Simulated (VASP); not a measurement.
# La4Al8Cu12H (a cell with a defect) in VASP: single point with PBEsol

Aim: the single point of La4Al8Cu12H (a cell with a defect) with PBEsol.

Everything below comes from runs of VASP 6.6.1. Logs are shortened: lines on timing, memory, paths and dates and some standing lists are left out, and cuts for length are marked.

## Step 1: The cell of the first run

The cell holds a defect, 25 atoms: a = 6.776 Å, b = 6.776 Å, c = 8.884 Å, α = 90.00°, β = 90.00°, γ = 104.17°.

## Step 2: Single point, PBEsol

INCAR reads:

```
SYSTEM = La4Al8Cu12H
ALGO = Normal ; EDIFF = 1E-7
ENCUT = 520 ; GGA = PS
ISIF = 2 ; ISMEAR = 0
LASPH = .TRUE. ; LCHARG = .FALSE.
LREAL = Auto ; LUSENCCL = .FALSE.
LWAVE = .FALSE. ; NBANDS = 118
NELM = 80 ; PREC = Accurate
SIGMA = 0.05
```

KPOINTS reads:

```
k-points
0
G
  3 3 3
  0 0 0
```

POSCAR reads:

```
La4Al8Cu12H
1.0
    5.3457372447      0.0000000000     -4.1638306794
   -5.3457372447      0.0000000000     -4.1638306794
    0.0000000000      8.8844421663      0.0000000000
Al Cu La H
8 12 4 1
Direct
    0.1319718756      0.3742857255      0.2468719207
    0.3788465109      0.1276162333      0.7518691009
    0.8786211267      0.6274348195      0.7507904196
    0.6268506385      0.8790606655      0.2515242216
    0.1286653807      0.3774436045      0.7509091926
    0.3802555750      0.1258099137      0.2512098661
    0.8751978776      0.6307384342      0.2464827470
    0.6287248479      0.8776962872      0.7518867814
    0.5034334980      0.5024250696      0.3407111007
    0.7542861418      0.2531068823      0.8386547144
    0.2534757953      0.7522737640      0.8386866199
    0.0034051395      0.0025491351      0.3405962429
    0.5035717826      0.5024408645      0.6627188857
    0.7528652708      0.2516596734      0.1573781343
    0.2544057712      0.7534778469      0.1574328770
    0.0034889716      0.0025043687      0.6626884129
    0.2582516290      0.2476704233      0.5013673397
    0.5039059594      0.0025849703     -0.0000338127
    0.0039377086      0.5025502083      0.0026617781
    0.7486856933      0.7572338374      0.5014423692
    0.5038985637      0.5027605712      0.0032790616
    0.7545669468      0.2536561890      0.4981394656
    0.2521227412      0.7512039769      0.4981509007
    0.0039313233      0.0026666799      0.0031729188
    0.0032161320      0.5025907199      0.3852414818
```

Potentials or basis: VASP PAW PBE potentials, release 64 (Al, Cu, La, H).

On the command line:

```console
> cat potpaw_PBE.64/Al/POTCAR potpaw_PBE.64/Cu/POTCAR potpaw_PBE.64/La/POTCAR potpaw_PBE.64/H/POTCAR > POTCAR
> mpirun -np 1 vasp_std > vasp.out
```

OUTCAR:

```text
SYSTEM = La4Al8Cu12H
   EDIFF = 1E-7
   ENCUT = 520
   GGA = PS
   ISIF = 2
   ISMEAR = 0
   LASPH = .TRUE.
   LREAL = Auto
   NELM = 80
   PREC = Accurate

 ion  position               nearest neighbor table
   1  0.132  0.374  0.247-  25 1.84  19 2.57   9 2.59  12 2.59  14 2.62  15 2.62  17 2.63   6 2.66
                             7 2.74  24 3.27  21 3.27  23 3.34  22 3.34
   2  0.379  0.128  0.752-  17 2.57  18 2.58  11 2.59  10 2.59  13 2.60  16 2.60   8 2.67   5 2.67
                            24 3.33  21 3.33  22 3.35  23 3.35
   3  0.879  0.627  0.751-  10 2.59  11 2.59  13 2.60  16 2.60  19 2.61  20 2.61   5 2.67   8 2.67
                            23 3.33  22 3.33  21 3.34  24 3.34
   4  0.627  0.879  0.252-  20 2.57  18 2.59  15 2.60  14 2.60  12 2.61   9 2.61   6 2.64   7 2.66
                            22 3.30  23 3.30  21 3.32  24 3.32
   5  0.129  0.377  0.751-  10 2.59  11 2.59  13 2.59  16 2.59  19 2.61  17 2.61   2 2.67   3 2.67
                            23 3.33  22 3.34  24 3.34  21 3.34
   6  0.380  0.126  0.251-  17 2.58  18 2.59  15 2.59  14 2.60   9 2.61  12 2.61   4 2.64   1 2.66
                            22 3.30  23 3.31  24 3.32  21 3.32
   7  0.875  0.631  0.246-  25 1.84  19 2.56  12 2.59   9 2.59  14 2.62  15 2.62  20 2.64   4 2.66
                             1 2.74  21 3.27  24 3.27  23 3.34  22 3.34
   8  0.629  0.878  0.752-  20 2.57  18 2.58  11 2.59  10 2.59  16 2.60  13 2.60   2 2.67   3 2.67
                            21 3.33  24 3.33  22 3.35  23 3.36
   9  0.503  0.502  0.341-  17 2.52  20 2.53   1 2.59   7 2.59   4 2.61   6 2.61  21 3.00  22 3.02
                            23 3.02
  10  0.754  0.253  0.839-  18 2.53  19 2.54   5 2.59   3 2.59   8 2.59   2 2.59  22 3.03  24 3.05
                            21 3.05
  11  0.253  0.752  0.839-  18 2.53  19 2.54   5 2.59   8 2.59   3 2.59   2 2.59  23 3.03  24 3.05
                            21 3.05
  12  0.003  0.003  0.341-  17 2.53  20 2.53   1 2.59   7 2.59   4 2.61   6 2.61  24 3.00  22 3.02
                            23 3.02
  13  0.504  0.502  0.663-  20 2.53  17 2.53   5 2.59   3 2.60   2 2.60   8 2.60  21 3.03  22 3.05
                            23 3.05
  14  0.753  0.252  0.157-  18 2.50  19 2.50   6 2.60   4 2.60   7 2.62   1 2.62  21 3.00  24 3.00
                            22 3.03
  15  0.254  0.753  0.157-  19 2.50  18 2.50   6 2.59   4 2.60   7 2.62   1 2.62  24 3.00  21 3.00
                            23 3.03
  16  0.003  0.003  0.663-  17 2.53  20 2.53   5 2.59   3 2.60   8 2.60   2 2.60  24 3.03  23 3.05
[... 9 lines left out ...]
  21  0.504  0.503  0.003-   9 3.00  14 3.00  15 3.00  13 3.03  11 3.05  10 3.05   7 3.27   1 3.27
                             4 3.32   6 3.32   8 3.33   2 3.33   3 3.34   5 3.34
  22  0.755  0.254  0.498-   9 3.02  12 3.02  10 3.03  14 3.03  13 3.05  16 3.05   4 3.30   6 3.30
                             3 3.33   5 3.34   1 3.34   7 3.34   2 3.35   8 3.35
  23  0.252  0.751  0.498-   9 3.02  12 3.02  11 3.03  15 3.03  16 3.05  13 3.05   4 3.30   6 3.31
                             3 3.33   5 3.33   1 3.34   7 3.34   2 3.35   8 3.36
  24  0.004  0.003  0.003-  12 3.00  15 3.00  14 3.00  16 3.03  11 3.05  10 3.05   7 3.27   1 3.27
                             6 3.32   4 3.32   2 3.33   8 3.33   5 3.34   3 3.34
  25  0.003  0.503  0.385-   7 1.84   1 1.84

  LATTYP: Found a base centered orthorhombic cell.
 ALAT       =     8.3276613588
 B/A-ratio  =     1.2838507750
 C/A-ratio  =     1.0668592037

  Lattice vectors:

 A1 = (   5.3457372447,   0.0000000000,  -4.1638306794)
 A2 = (  -5.3457372447,   0.0000000000,  -4.1638306794)
 A3 = (   0.0000000000,   8.8844421663,   0.0000000000)

Analysis of symmetry for initial positions (statically):
=====================================================================
 Subroutine PRICEL returns:
 Original cell was already a primitive cell.

 Routine SETGRP: Setting up the symmetry group for a
 base centered orthorhombic supercell.

 Subroutine GETGRP returns: Found  1 space group operations
 (whereof  1 operations were pure point group operations)
 out of a pool of  8 trial point group operations.

The static configuration has the point symmetry C_1 .

Analysis of symmetry for dynamics (positions and initial velocities):
=====================================================================
 Subroutine PRICEL returns:
 Original cell was already a primitive cell.

 Routine SETGRP: Setting up the symmetry group for a
 base centered orthorhombic supercell.

 Subroutine GETGRP returns: Found  1 space group operations
 (whereof  1 operations were pure point group operations)
 out of a pool of  8 trial point group operations.

The dynamic configuration has the point symmetry C_1 .

 Subroutine INISYM returns: Found  1 space group operations
 (whereof  1 operations are pure point group operations),
 and found     1 'primitive' translations

----------------------------------------------------------------------------------------

                                     Primitive cell

  volume of cell :     395.5131

  direct lattice vectors                    reciprocal lattice vectors
     5.345737245  0.000000000 -4.163830679     0.093532468  0.000000000 -0.120081732
    -5.345737245  0.000000000 -4.163830679    -0.093532468  0.000000000 -0.120081732
     0.000000000  8.884442166  0.000000000     0.000000000  0.112556307  0.000000000

[... 59 lines left out ...]

 KPOINTS: k-points

Automatic generation of k-mesh.
 Grid dimensions read from file:
 generate k-points for:    3    3    3

 Generating k-lattice:

  Cartesian coordinates                     Fractional coordinates (reciprocal lattice)
     0.031177489  0.000000000 -0.040027244     0.333333333  0.000000000  0.000000000
    -0.031177489  0.000000000 -0.040027244     0.000000000  0.333333333  0.000000000
     0.000000000  0.037518769  0.000000000     0.000000000  0.000000000  0.333333333

  Length of vectors
     0.050736733  0.050736733  0.037518769

  Shift w.r.t. Gamma in fractional coordinates (k-lattice)
     0.000000000  0.000000000  0.000000000

 Subroutine IBZKPT returns following result:
 ===========================================

 Found     14 irreducible k-points:

 Following reciprocal coordinates:
            Coordinates               Weight
  0.000000  0.000000  0.000000      1.000000
  0.333333  0.000000  0.000000      2.000000
  0.000000  0.333333  0.000000      2.000000
  0.333333  0.333333  0.000000      2.000000
 -0.333333  0.333333  0.000000      2.000000
  0.000000  0.000000  0.333333      2.000000
  0.333333  0.000000  0.333333      2.000000
 -0.333333  0.000000  0.333333      2.000000
  0.000000  0.333333 -0.333333      2.000000
  0.000000 -0.333333 -0.333333      2.000000
  0.333333  0.333333  0.333333      2.000000
 -0.333333 -0.333333  0.333333      2.000000
 -0.333333  0.333333  0.333333      2.000000
  0.333333 -0.333333  0.333333      2.000000
   k-points           NKPTS =     14   k-points in BZ     NKDIM =     14   number of bands    NBANDS=    118
   number of dos      NEDOS =    301   number of ions     NIONS =     25
   total plane-waves  NPLWV = 175000
   dimension x,y,z NGX =    50 NGY =   50 NGZ =   70
   dimension x,y,z NGXF=   100 NGYF=  100 NGZF=  140
   ions per type =               8  12   4   1
   NGX,Y,Z   is equivalent  to a cutoff of  12.27, 12.27, 13.10 a.u.
   NGXF,Y,Z  is equivalent  to a cutoff of  24.53, 24.53, 26.20 a.u.
 SYSTEM =  La4Al8Cu12H
   PREC   = accura    normal or accurate (medium, high low for compatibility)
   ISTART =      0    job   : 0-new  1-cont  2-samecut
   ICHARG =      2    charge: 1-file 2-atom 10-const
   ISPIN  =      1    spin polarized calculation?
   LNONCOLLINEAR =      F non collinear calculations
   LSORBIT =      F    spin-orbit coupling
   LASPH  =      T    aspherical Exc in radial PAW
   ENCUT  =  520.0 eV  38.22 Ry    6.18 a.u.  12.60 12.60 16.52*2*pi/ulx,y,z
   NELM   =     80;   NELMIN=  2; NELMDL= -5     # of ELM steps
   EDIFF  = 0.1E-06   stopping-criterion for ELM
   LREAL  =      T    real-space projection
   EDIFFG = 0.1E-05   stopping-criterion for IOM
   NSW    =      0    number of steps for IOM
   IBRION =     -1    ionic relax: 0-MD 1-quasi-New 2-CG
   NFREE  =      0    steps in history (QN), initial steepest desc. (CG)
   ISIF   =      2    stress and relaxation
   ISYM   =      2    0-nonsym 1-usesym 2-fastsym
   POTIM  = 0.5000    time-step for ionic-motion
   TEBEG  =    0.0;   TEEND  =   0.0 temperature during run
   PSTRESS=    0.0 pullay stress
   NELECT =     201.0000    total number of electrons
   NUPDOWN=      -1.0000    fix difference up-down
   EMIN   =  10.00;   EMAX   =-10.00  energy-range for DOS
   EFERMI =   0.00;   METHOD = LEGACY
   ISMEAR =     0;   SIGMA  =   0.05  broadening in eV -4-tet -1-fermi 0-gaus
   EFERMI_NEDOS =   21; number of points for ismear=-14 and -15
   IALGO  =     38    algorithm
   IMIX   =      4    mixing-type and parameters
     AMIX     =   0.40;   BMIX     =  1.00
     AMIX_MAG =   1.60;   BMIX_MAG =  1.00
  volume/ion in A,a.u.               =      15.82       106.76
  Fermi-wavevector in a.u.,A,eV,Ry     =   1.306431  2.468797 23.221917  1.706763
  Thomas-Fermi vector in A             =   2.437234
   LORBIT       =      0    0 simple, 1 ext, 2 COOP (PROOUT), +10 PAW based schemes
   GGA     = PS    functional components
   LHFCALC =     F    Hartree Fock is set to
   AEXX    =    0.0000 exact exchange contribution
   IVDW    =     0    specifies the selected vdW correction
   LEPSILON=     F    determine dielectric tensor
   LRPA    =     F    only Hartree local field effects (RPA)
 non-spin polarized calculation
 Gauss-broadening in eV      SIGMA  =   0.05
  energy-cutoff  :      520.00
  volume of cell :      395.51
 maximum number of plane-waves:     10673
 NGX is ok and might be reduce to    50
   NGX = 25   NGY = 25   NGZ = 33

 number of electron     200.9999946 magnetization

 Free energy of the ion-electron system (eV)
  ---------------------------------------------------
  ext. energy  EPLUGINS =         0.00000000
  ---------------------------------------------------
  free energy    TOTEN  =      -118.33042043 eV

  energy without entropy =     -118.31075289  energy(sigma->0) =     -118.32058666

 E-fermi :   8.1095     XC(G=0): -11.3142

 val. band max:        8.1049245944   @ k =   0.0000   0.0000   0.0000
 cond. band min:       8.1154416174   @ k =   0.0000   0.0000   0.0000
 fundamental gap:      0.0105170230
 Fermi energy:         8.1095186970

 k-point     1 :       0.0000    0.0000    0.0000
  band No.  band energies     occupation
      1     -23.8860      2.00000
      2     -23.8639      2.00000
      3     -23.8521      2.00000
      4     -23.8273      2.00000
      5      -8.0304      2.00000
      6      -7.9345      2.00000
[... 1599 lines left out ...]
    111       9.9723      0.00000
    112      10.0328      0.00000
 [bands above 112 left out]

------------------------ aborting loop because EDIFF is reached ----------------------------------------

  FORCE on cell =-STRESS in cart. coord.  units (eV):
  Direction    XX          YY          ZZ          XY          YZ          ZX
  --------------------------------------------------------------------------------------
  -------------------------------------------------------------------------------------
  Total        2.3626243      0.0247674      1.6566975     -0.0007053     -0.0008284      0.0037963
  in kB        9.5707158      0.1003297      6.7110885     -0.0028571     -0.0033557      0.0153785
  external PRESSURE =       5.4607113 kB  Pullay stress =       0.0000000 kB

 VOLUME and BASIS-vectors are now :
 -----------------------------------------------------------------------------
  energy-cutoff  :      520.00
  volume of cell :      395.51
      direct lattice vectors                 reciprocal lattice vectors
     5.345737245  0.000000000 -4.163830679     0.093532468  0.000000000 -0.120081732
    -5.345737245  0.000000000 -4.163830679    -0.093532468  0.000000000 -0.120081732
     0.000000000  8.884442166  0.000000000     0.000000000  0.112556307  0.000000000

 POSITION                                       TOTAL-FORCE (eV/Angst)
 -----------------------------------------------------------------------------------
     -1.29535      2.19332     -2.10797         0.025865     -0.013375      0.000583
      1.34301      6.67994     -2.10883        -0.008972     -0.013225      0.005321
      1.34278      6.67035     -6.27096         0.014034      0.004323     -0.007352
     -1.34825      2.23465     -6.27036         0.006014     -0.008193     -0.005991
     -1.32990      6.67141     -2.10735        -0.017270     -0.001187     -0.005905
      1.36020      2.23186     -2.10717        -0.007880      0.003134     -0.003001
[... 17 lines left out ...]
      0.00676      0.02819     -0.02747        -0.005928     -0.000306      0.009971
     -2.66953      3.42266     -2.10609         0.001199      0.020159     -0.001942
 -----------------------------------------------------------------------------------
    total drift:                                0.007135      0.003103      0.003861

  FREE ENERGIE OF THE ION-ELECTRON SYSTEM (eV)
  ---------------------------------------------------
  free  energy   TOTEN  =      -118.3304204275 eV

  energy  without entropy=     -118.3107528872  energy(sigma->0) =     -118.32058666
```

It took 8.9 min on 1 × NVIDIA H100 80GB with 1 thread of AMD EPYC 7R13 (Zen 3), shared host; peak memory 1.6 GiB.

Results:

| Property | Result |
| --- | --- |
| Free energy | -118.3304 eV |
| Pressure | 0.5 GPa |
| Largest force | 0.029 eV/Å |
| Band gap on the k mesh | zero (an odd number of electrons rules out a gap without spin polarisation) |

Forces on the atoms (eV/Å):
```
Al   0.026 -0.013  0.001
Al  -0.009 -0.013  0.005
Al   0.014  0.004 -0.007
Al   0.006 -0.008 -0.006
Al  -0.017 -0.001 -0.006
Al  -0.008  0.003 -0.003
Al  -0.027  0.000 -0.007
Al   0.010 -0.014  0.005
Cu   0.000 -0.002 -0.003
Cu   0.000  0.005  0.011
Cu   0.000  0.001  0.006
Cu   0.002 -0.001  0.000
Cu  -0.004  0.010 -0.002
Cu   0.002  0.016 -0.003
Cu   0.004  0.015  0.004
Cu   0.002  0.010 -0.003
Cu  -0.018  0.007 -0.002
Cu  -0.002 -0.008  0.005
Cu  -0.003 -0.011  0.005
Cu   0.021  0.002 -0.003
La  -0.002 -0.007  0.013
La   0.005 -0.010  0.003
La   0.001 -0.005 -0.020
La  -0.006  0.000  0.010
H    0.001  0.020 -0.002
```

Stress tensor (GPa, compression positive):
```
0.96 0.00 0.00
0.00 0.01 0.00
0.00 0.00 0.67
```

Levels at points of the mesh, in eV from the Fermi level:
| k point | band 96 | band 97 | band 98 | band 99 | band 100 | band 101 | band 102 | band 103 | band 104 | band 105 |
| --- | --- | --- | --- | --- | --- | --- | --- | --- | --- | --- |
| (0.00, 0.00, 0.00) | -0.66 | -0.54 | -0.53 | -0.28 | -0.12 | 0.00 | 0.01 | 0.39 | 1.16 | 1.33 |

Caveat: the PAW data sets were made with another functional, which shifts forces and pressure a little; spin-orbit coupling is left out, which moves the levels of the heavy elements.
